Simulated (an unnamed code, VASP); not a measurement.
# TaC: VASP beside the unnamed code, part 2 of 2

Aim: how closely do two programs agree when they are given the same cell, functional and k mesh? The structure shown is the end of the unnamed-code relaxation below.

VASP 6.6.1 and the unnamed code.

So far. Step 7 (VASP: single point, LDA, pair 2): The run ends at a pressure of 17.23 GPa.

**8. Side by side**

What differs besides the data sets and the points named for the pairs above, as far as they apply: the data sets hold 17 valence electrons in the unnamed code (on its PAW soft_1 files) and 15 in VASP. Total energies have different zeros and are not compared.

Compared:

| quantity | unnamed code | VASP | difference |
| --- | --- | --- | --- |
| pressure (GPa) | 15.24 | 17.23 | -1.99 |

**9. The unnamed code: relaxation, LDA**

This run makes the geometry at which the two programs are then compared. The cell compared in this pair holds 20.95 Å³, against 20.68 Å³ for the pair before.

The structure compared here is the end of the unnamed-code relaxation.

input.yaml reads:

```yaml
crystal:
  lattice:
    - [0.0399064932, 2.2026531837, 2.2026531837]
    - [2.2026531837, 0.0399064932, 2.2026531837]
    - [2.2026531837, 2.2026531837, 0.0399064932]
  atoms:
    - { symbol: C, position: [0.5, 0.5, 0.5] }
    - { symbol: Ta, position: [0.0, 0.0, 0.0] }
  conventional_axes: [[-1, 1, 0], [0, -1, 1], [1, 1, 1]]
kpoints:
  mp_grid: { grid: [16, 16, 16] }
hamiltonian:
  xc: lda
  pseudopotentials: { kind: paw, paw: { folder: soft_1 }, xc_functional: pbe }
scf:
  occupations: { method: methfessel_paxton, width: 0.2 }
output:
  forces: true
  stress: true
  eigenvalues: true
relax:
  adjacent_minimum: "off"
  f_tol: 0.001
  max_steps: 60
  cell: { stress_tol: 0.01, fix: [a, b, gamma] }
```

Run with:

```console
dft run input.yaml --threads 4 --pin off --max-ram 10240MiB --backend cpu --events-out ev --progress --plain --runs-dir out
```

Numbers of over 12 decimals in the logs are rounded to 6 here.

Log:

```text
[...]
Crystal: 2 atoms, lattice volume = 20.792 Å³
Basis set: ecut = 420 eV, 411 PW (Γ)
Bands: 13, of which v1, the nominal top of the filled ones, is band 9 counted from 1 (8 counted from 0)
Symmetry: 12 space group operations
[...]
k-points: 417 of 4096
[...]
k-point 416: bands = [... 5 lower, 11.6302, 15.2180, 15.2180, 23.4649, 23.4649, 24.4952, 26.5821, 31.0700]
--- Relaxed structure (5 steps of the walk, 5 accepted, 2 SCFs on fresh bases) ---
[...]
cell:  # Å, volume = 20.9458 Å³
    - [0.050839, 2.213585, 2.213585]
    - [2.213585, 0.050839, 2.213585]
    - [2.213585, 2.213585, 0.050839]
  atoms:
    - { symbol: C, position: [0.500000, 0.500000, 0.5] }
    - { symbol: Ta, position: [0, 0, 0] }
[key lines of the parts left out:]
SCF converged after 3 iterations
Free energy (F): -9927.694700 eV
Fermi energy:    20.704676 eV
P = ⅓ Tr σ = 9.9424 GPa (99.424 kbar)
```

The job ended after 14 s (4 threads of Intel Xeon at 2.70GHz, shared host; peak memory 0.46 GiB).

**10. VASP: single point, LDA, pair 3**

The same cell, functional (in two slightly different forms), mesh and smearing now go to VASP, with its own data sets.

INCAR reads:

```
SYSTEM = TaC
PREC = Accurate
ENCUT = 600
EDIFF = 1E-06
NELM = 120
ISMEAR = 1
SIGMA = 0.2
LREAL = .FALSE.
ALGO = Normal
GGA = CA
NBANDS = 13
LASPH = .TRUE.
LORBIT = 11
LWAVE = .FALSE.
LCHARG = .FALSE.
ISIF = 2
GGA_COMPAT = .FALSE.
KPAR = 2
```

POSCAR reads:

```
TaC
1.0
    0.0508385348      2.2135852253      2.2135852253
    2.2135852253      0.0508385348      2.2135852253
    2.2135852253      2.2135852253      0.0508385348
C Ta
1 1
Direct
    0.5000000000      0.5000000000      0.5000000000
    0.0000000000      0.0000000000      0.0000000000
```

KPOINTS reads:

```
Automatic mesh
0
Gamma
16 16 16
0 0 0
```

PAW data sets: C and Ta_pv (LDA family, release 64).

Run with:

```console
mpirun -np 2 vasp_std
```

Log:

```text
[... set-up lines as in an earlier step ...]
 entering main loop
       N       E                     dE             d eps       ncg     rms          rms(c)
DAV:   1     0.863790466401E+02    0.86379E+02   -0.86365E+03 10850   0.127E+03
DAV:   2    -0.246422198011E+02   -0.11102E+03   -0.10579E+03 12895   0.319E+02
DAV:   3    -0.277177498208E+02   -0.30755E+01   -0.30339E+01 13440   0.471E+01
DAV:   4    -0.277411814800E+02   -0.23432E-01   -0.23414E-01 11952   0.433E+00
[...]
DAV:  10    -0.242477196906E+02    0.18699E-04   -0.64368E-04 13114   0.310E-01    0.409E-02
DAV:  11    -0.242476775504E+02    0.42140E-04   -0.75968E-05 13002   0.764E-02    0.822E-03
DAV:  12    -0.242476778629E+02   -0.31252E-06   -0.92759E-06 12937   0.266E-02
   1 F= -.24247678E+02 E0= -.24248178E+02  d E =0.150149E-02
```

OUTCAR, selected parts (step 10):

```text
  Total        1.5477673      1.5477673      1.5477673     -0.6489828     -0.6489828     -0.6489828
  in kB      118.3913501    118.3913501    118.3913501    -49.6418006    -49.6418006    -49.6418006
  external PRESSURE =     118.3913501 kB  Pullay stress =       0.0000000 kB

 POSITION                                       TOTAL-FORCE (eV/Angst)
 -----------------------------------------------------------------------------------
      2.23900      2.23900      2.23900        -0.000000      0.000000     -0.000000
      0.00000      0.00000      0.00000         0.000000     -0.000000      0.000000
 -----------------------------------------------------------------------------------
    total drift:                                0.000000      0.000000      0.000000

  FREE ENERGIE OF THE ION-ELECTRON SYSTEM (eV)
  ---------------------------------------------------
  free  energy   TOTEN  =       -24.2476778629 eV

  energy  without entropy=      -24.2491793537  energy(sigma->0) =      -24.24817836

[... 1 part as in an earlier step ...]

[... 2 further parts left out ...]
[key lines of the parts left out:]
E-fermi :   8.8375
```

The run ends at a pressure of 11.84 GPa.

**11. Comparison**

What differs besides the data sets and the points named for the pairs above, as far as they apply: the data sets hold 17 valence electrons in the unnamed code (on its PAW soft_1 files) and 15 in VASP. Total energies have different zeros and are not compared.

Compared:

| quantity | unnamed code | VASP | difference |
| --- | --- | --- | --- |
| pressure (GPa) | 9.94 | 11.84 | -1.90 |

**12. Outcome**

```
difference in pressure (single point, LDA, pair 1) : -2.1 GPa
difference in pressure (single point, LDA, pair 2) : -2.0 GPa
difference in pressure (single point, LDA, pair 3) : -1.9 GPa
```

The difference in pressure is -2.1 GPa (single point, LDA, pair 1), beyond the 1 GPa picked in this series as the mark of a large difference. The data sets hold unlike numbers of valence electrons (17 in the unnamed code and 15 in VASP), so part of the differences may come from the potentials. Single point, LDA, pair 1, VASP with the data sets C and Ta_sv_GW: the difference in pressure goes from -2.1 to -1.3 GPa. What causes the difference of the single point, LDA, pair 2 pair stays open here. What causes the difference of the single point, LDA, pair 3 pair stays open here. 5 further pairs of this series are not shown here. Such differences can come from data sets, numerical settings and the points named under the comparisons, not from the functional's error against experiment.

[Lines on the potential files, build, host, timing and source positions are cut from VASP's logs without a mark.]

[Logs are printed without paths, hosts, clocks, repeated set-up lines and the standing remarks that a program may print on its own settings, such as how far it seeks lower states.]

[Hosts, paths, dates, database ids (printed as entryN), source tags and the programs' standing remarks are cut or masked in the printed files.]

[VASP runs that did not converge can be left out without a line of their own.]
